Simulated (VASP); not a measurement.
# Si (R-3m) in VASP: notebook, part 2 of 2

VASP 6.6.1. The steps go on from the part before.

## Step 3: Single point, PBE (strained)

File INCAR:

```
PREC = Accurate
ENCUT = 520
EDIFF = 1E-6
ISMEAR = 0
SIGMA = 0.1
LREAL = False
LASPH = True
NELM = 100
ALGO = Normal
ISIF = 2
LWAVE = False
LCHARG = False
GGA = PE
NBANDS = 8
```

File KPOINTS:

```
regular mesh
0
Gamma
  18 18 18
```

File POSCAR:

```
Si
1.0
    0.1528664433      1.9846459247      1.9846459247
    1.9846459247      0.1528664433      1.9846459247
    1.9846459247      1.9846459247      0.1528664433
Si
1
Direct
    0.0000000000      0.0000000000      0.0000000000
```

Potentials or basis: VASP PAW PBE potentials, release 64 (Si).

Run with:

```
$ cat potpaw_PBE.64/Si/POTCAR > POTCAR
$ mpirun -np 1 vasp_std > vasp.out
```

OUTCAR:

```text
PREC = Accurate
   ENCUT = 520
   EDIFF = 1E-6
   ISMEAR = 0
   LREAL = False
   LASPH = True
   NELM = 100
   ISIF = 2
   GGA = PE

 ion  position               nearest neighbor table
   1  0.000  0.000  0.000-

  LATTYP: Found a trigonal (rhomboedric) cell.
 ALAT       =     2.8108730036
 COS(alpha) =     0.5753179246

  Lattice vectors:

 A1 = (   0.1528664433,   1.9846459247,   1.9846459247)
 A2 = (   1.9846459247,   0.1528664433,   1.9846459247)
 A3 = (   1.9846459247,   1.9846459247,   0.1528664433)

Analysis of symmetry for initial positions (statically):
=====================================================================
 Subroutine PRICEL returns:
 Original cell was already a primitive cell.

 Routine SETGRP: Setting up the symmetry group for a
 trigonal (rhombohedral) supercell.

 Subroutine GETGRP returns: Found 12 space group operations
 (whereof 12 operations were pure point group operations)
 out of a pool of 12 trial point group operations.

The static configuration has the point symmetry D_3d.

Analysis of symmetry for dynamics (positions and initial velocities):
=====================================================================
 Subroutine PRICEL returns:
 Original cell was already a primitive cell.

 Routine SETGRP: Setting up the symmetry group for a
 trigonal (rhombohedral) supercell.

 Subroutine GETGRP returns: Found 12 space group operations
 (whereof 12 operations were pure point group operations)
 out of a pool of 12 trial point group operations.

The dynamic configuration has the point symmetry D_3d.

 Subroutine INISYM returns: Found 12 space group operations
 (whereof 12 operations are pure point group operations),
 and found     1 'primitive' translations

----------------------------------------------------------------------------------------

                                     Primitive cell

[... 110 lines left out ...]
  Fermi-wavevector in a.u.,A,eV,Ry     =   1.082608  2.045832 15.946567  1.172040
  Thomas-Fermi vector in A             =   2.218653
   LORBIT       =      0    0 simple, 1 ext, 2 COOP (PROOUT), +10 PAW based schemes
   GGA     = PE    functional components
   LHFCALC =     F    Hartree Fock is set to
   AEXX    =    0.0000 exact exchange contribution
   IVDW    =     0    specifies the selected vdW correction
   LEPSILON=     F    determine dielectric tensor
   LRPA    =     F    only Hartree local field effects (RPA)
 non-spin polarized calculation
 Gauss-broadening in eV      SIGMA  =   0.10
  energy-cutoff  :      520.00
  volume of cell :       13.83
 maximum number of plane-waves:       384
 NGX is ok and might be reduce to    24
   NGX = 11   NGY = 11   NGZ = 11

 number of electron       4.0000000 magnetization

 Free energy of the ion-electron system (eV)
  ---------------------------------------------------
  ext. energy  EPLUGINS =         0.00000000
  ---------------------------------------------------
  free energy    TOTEN  =        -4.86289575 eV

  energy without entropy =       -4.86080988  energy(sigma->0) =       -4.86185282

 E-fermi :  10.7828     XC(G=0): -11.3678

 val. band max:       10.7767430539   @ k =   0.3333   0.2222   0.1667
 cond. band min:      10.7915373483   @ k =  -0.3333   0.3333   0.1667
 fundamental gap:      0.0147942944
 Fermi energy:        10.7828070850

 k-point     1 :       0.0000    0.0000    0.0000
  band No.  band energies     occupation
      1      -4.1330      2.00000
      2      19.2256      0.00000
      3      20.1422      0.00000
      4      23.8853      0.00000
      5      23.8853      0.00000
      6      24.1406      0.00000
      7      24.1406      0.00000
      8      29.2745      0.00000
[... 243 lines left out ...]
 k-point    24 :      -0.2222    0.0556    0.0000
  band No.  band energies     occupation
      1      -2.1889      2.00000
      2      13.3001      0.00000
      3      18.1997      0.00000
      4      19.7563      0.00000
      5      22.8907      0.00000
      6      24.1203      0.00000
      7      25.5710      0.00000
      8      26.2139      0.00000

 [... further k-points ...]

------------------------ aborting loop because EDIFF is reached ----------------------------------------

  FORCE on cell =-STRESS in cart. coord.  units (eV):
  Direction    XX          YY          ZZ          XY          YZ          ZX
  --------------------------------------------------------------------------------------
  -------------------------------------------------------------------------------------
  Total        0.4534274      0.4534274      0.4534274     -0.1468406     -0.1468406     -0.1468406
  in kB       52.5227262     52.5227262     52.5227262    -17.0092733    -17.0092733    -17.0092733
  external PRESSURE =      52.5227262 kB  Pullay stress =       0.0000000 kB

 VOLUME and BASIS-vectors are now :
 -----------------------------------------------------------------------------
  energy-cutoff  :      520.00
  volume of cell :       13.83
      direct lattice vectors                 reciprocal lattice vectors
     0.152866443  1.984645925  1.984645925    -0.283081039  0.262836201  0.262836201
     1.984645925  0.152866443  1.984645925     0.262836201 -0.283081039  0.262836201
     1.984645925  1.984645925  0.152866443     0.262836201  0.262836201 -0.283081039

 POSITION                                       TOTAL-FORCE (eV/Angst)
 -----------------------------------------------------------------------------------
      0.00000      0.00000      0.00000         0.000000     -0.000000     -0.000000
 -----------------------------------------------------------------------------------
    total drift:                               -0.000000      0.000000     -0.000000

  FREE ENERGIE OF THE ION-ELECTRON SYSTEM (eV)
  ---------------------------------------------------
  free  energy   TOTEN  =        -4.8628957549 eV

  energy  without entropy=       -4.8608098832  energy(sigma->0) =       -4.86185282
```

stdout:

```text
POSCAR found type information on POSCAR Si
 POSCAR found :  1 types and       1 ions
 scaLAPACK will be used
 LDA part: xc-table for (Slater+PW92), standard interpolation
 POSCAR, INCAR and KPOINTS ok, starting setup
 FFT: planning ... GRIDC
 FFT: planning ... GRID_SOFT
 FFT: planning ... GRID
 WAVECAR not read
 entering main loop
```

Run time: 1.7 min. Hardware: 1 thread of AMD EPYC 9R45, shared host; peak memory 0.14 GiB.

What came out:

* Free energy: -4.8629 eV
* Pressure: 5.3 GPa
* Band gap on the k mesh: zero (band 2 reaches 19.29 eV, above the bottom of band 3 at 7.68 eV)

Levels at points of the mesh, in eV from the Fermi level:
| k point | band 1 | band 2 | band 3 | band 4 | band 5 | band 6 |
| --- | --- | --- | --- | --- | --- | --- |
| (0.00, 0.00, 0.00) | -14.92 | 8.44 | 9.36 | 13.10 | 13.10 | 13.36 |
| (0.50, 0.00, 0.00) | -7.16 | -7.10 | 7.56 | 9.06 | 9.12 | 12.19 |
| (0.50, 0.50, 0.00) | -5.62 | -4.53 | 2.07 | 3.91 | 4.85 | 7.66 |
| (0.50, 0.50, 0.50) | -9.41 | -7.71 | 11.06 | 11.06 | 12.30 | 12.30 |

Caveat: the cell differs from its parent crystal (strained).

## Step 4: Single point, PBE (strained)

File INCAR:

```
  PREC = Accurate
  ENCUT = 520
  EDIFF = 1E-6
  ISMEAR = 0
  SIGMA = 0.1
  LREAL = False
  LASPH = True
  NELM = 100
  ALGO = Fast
  ISIF = 2
  LWAVE = False
  LCHARG = False
  GGA = PE
  NBANDS = 8
```

KPOINTS is that of step 3.

File POSCAR:

```
Si
1.0
    0.2292996649      2.0353211506      2.0353211506
    2.0353211506      0.2292996649      2.0353211506
    2.0353211506      2.0353211506      0.2292996649
Si
1
Direct
    0.0000000000      0.0000000000      0.0000000000
```

Potentials or basis: VASP PAW PBE potentials, release 64 (Si).

Run with:

```
$ cat potpaw_PBE.64/Si/POTCAR > POTCAR
$ mpirun -np 1 vasp_std > vasp.out
```

OUTCAR:

```text
PREC = Accurate
   ENCUT = 520
   EDIFF = 1E-6
   ISMEAR = 0
   LREAL = False
   LASPH = True
   NELM = 100
   ISIF = 2
   GGA = PE

 ion  position               nearest neighbor table
   1  0.000  0.000  0.000-

  LATTYP: Found a trigonal (rhomboedric) cell.
 ALAT       =     2.8874976551
 COS(alpha) =     0.6087966682

  Lattice vectors:

 A1 = (   0.2292996649,   2.0353211506,   2.0353211506)
 A2 = (   2.0353211506,   0.2292996649,   2.0353211506)
 A3 = (   2.0353211506,   2.0353211506,   0.2292996649)

Analysis of symmetry for initial positions (statically):
=====================================================================
 Subroutine PRICEL returns:
 Original cell was already a primitive cell.

 Routine SETGRP: Setting up the symmetry group for a
 trigonal (rhombohedral) supercell.

 Subroutine GETGRP returns: Found 12 space group operations
 (whereof 12 operations were pure point group operations)
 out of a pool of 12 trial point group operations.

The static configuration has the point symmetry D_3d.

Analysis of symmetry for dynamics (positions and initial velocities):
=====================================================================
 Subroutine PRICEL returns:
 Original cell was already a primitive cell.

 Routine SETGRP: Setting up the symmetry group for a
 trigonal (rhombohedral) supercell.

 Subroutine GETGRP returns: Found 12 space group operations
 (whereof 12 operations were pure point group operations)
 out of a pool of 12 trial point group operations.

The dynamic configuration has the point symmetry D_3d.

 Subroutine INISYM returns: Found 12 space group operations
 (whereof 12 operations are pure point group operations),
 and found     1 'primitive' translations

----------------------------------------------------------------------------------------

                                     Primitive cell
[... 111 lines left out ...]
  Fermi-wavevector in a.u.,A,eV,Ry     =   1.077603  2.036374 15.799462  1.161228
  Thomas-Fermi vector in A             =   2.213519
   LORBIT       =      0    0 simple, 1 ext, 2 COOP (PROOUT), +10 PAW based schemes
   GGA     = PE    functional components
   LHFCALC =     F    Hartree Fock is set to
   AEXX    =    0.0000 exact exchange contribution
   IVDW    =     0    specifies the selected vdW correction
   LEPSILON=     F    determine dielectric tensor
   LRPA    =     F    only Hartree local field effects (RPA)
 non-spin polarized calculation
 RMM-DIIS sequential band-by-band and
 Gauss-broadening in eV      SIGMA  =   0.10
  energy-cutoff  :      520.00
  volume of cell :       14.03
 maximum number of plane-waves:       388
 NGX is ok and might be reduce to    24
   NGX = 11   NGY = 11   NGZ = 11

 number of electron       4.0000000 magnetization

 Free energy of the ion-electron system (eV)
  ---------------------------------------------------
  ext. energy  EPLUGINS =         0.00000000
  ---------------------------------------------------
  free energy    TOTEN  =        -4.84359482 eV

  energy without entropy =       -4.84109390  energy(sigma->0) =       -4.84234436

 E-fermi :  10.5901     XC(G=0): -11.2973

 val. band max:       10.5887319086   @ k =  -0.3889   0.4444   0.0556
 cond. band min:      10.5997686427   @ k =   0.3889   0.1667   0.0000
 fundamental gap:      0.0110367341
 Fermi energy:        10.5901400422

 k-point     1 :       0.0000    0.0000    0.0000
  band No.  band energies     occupation
      1      -4.2346      2.00000
      2      17.2921      0.00000
      3      18.6475      0.00000
      4      24.2365      0.00000
      5      24.2365      0.00000
      6      24.4024      0.00000
      7      24.4024      0.00000
      8      29.7225      0.00000
[... 243 lines left out ...]
 k-point    24 :      -0.2222    0.0556    0.0000
  band No.  band energies     occupation
      1      -2.2444      2.00000
      2      13.4102      0.00000
      3      17.0663      0.00000
      4      19.3541      0.00000
      5      22.0287      0.00000
      6      23.4311      0.00000
      7      25.4180      0.00000
      8      25.9234      0.00000

 [... further k-points ...]

------------------------ aborting loop because EDIFF is reached ----------------------------------------

  FORCE on cell =-STRESS in cart. coord.  units (eV):
  Direction    XX          YY          ZZ          XY          YZ          ZX
  --------------------------------------------------------------------------------------
  -------------------------------------------------------------------------------------
  Total        0.4790607      0.4790607      0.4790607     -0.2974560     -0.2974560     -0.2974560
  in kB       54.7258720     54.7258720     54.7258720    -33.9801183    -33.9801183    -33.9801183
  external PRESSURE =      54.7258720 kB  Pullay stress =       0.0000000 kB

 VOLUME and BASIS-vectors are now :
 -----------------------------------------------------------------------------
  energy-cutoff  :      520.00
  volume of cell :       14.03
      direct lattice vectors                 reciprocal lattice vectors
     0.229299665  2.035321151  2.035321151    -0.291615086  0.262088182  0.262088182
     2.035321151  0.229299665  2.035321151     0.262088182 -0.291615086  0.262088182
     2.035321151  2.035321151  0.229299665     0.262088182  0.262088182 -0.291615086

 POSITION                                       TOTAL-FORCE (eV/Angst)
 -----------------------------------------------------------------------------------
      0.00000      0.00000      0.00000         0.000000      0.000000      0.000000
 -----------------------------------------------------------------------------------
    total drift:                               -0.000000      0.000000      0.000000

  FREE ENERGIE OF THE ION-ELECTRON SYSTEM (eV)
  ---------------------------------------------------
  free  energy   TOTEN  =        -4.8435948202 eV

  energy  without entropy=       -4.8410938999  energy(sigma->0) =       -4.84234436
```

stdout:

```text
POSCAR found type information on POSCAR Si
 POSCAR found :  1 types and       1 ions
 scaLAPACK will be used
 LDA part: xc-table for (Slater+PW92), standard interpolation
 POSCAR, INCAR and KPOINTS ok, starting setup
 FFT: planning ... GRIDC
 FFT: planning ... GRID_SOFT
 FFT: planning ... GRID
 WAVECAR not read
 entering main loop
```

Wall time 41 s (1 thread of AMD EPYC 9R45 (Zen 5), shared host); peak memory 0.14 GiB.

Results:

```
Free energy            : -4.8436 eV
Pressure               : 5.5 GPa
Band gap on the k mesh : zero (band 2 reaches 17.48 eV, above the bottom of band 3 at 7.65 eV)
```

Caveat: the cell differs from its parent crystal (strained).

## Step 5: Summary

```csv
cell,gap on the mesh (eV),pressure (GPa)
"a = 2.740, b = 2.520, c = 2.520 Å, angles 60.0, 62.6, 62.6°, 1 atom",none,15.0
"a = 2.811 Å, angles 54.9°, 1 atom",none,5.3
"a = 2.887 Å, angles 52.5°, 1 atom",none,5.5
```

Alike in all rows: task single point; level PBE; potentials or basis VASP PAW PBE potentials, release 64 (Si); no spin polarisation; k mesh 18 × 18 × 18; cutoff (eV) 520; smearing gaussian 0.1 eV.

Absolute energies hang on the potentials; compare differences alone.
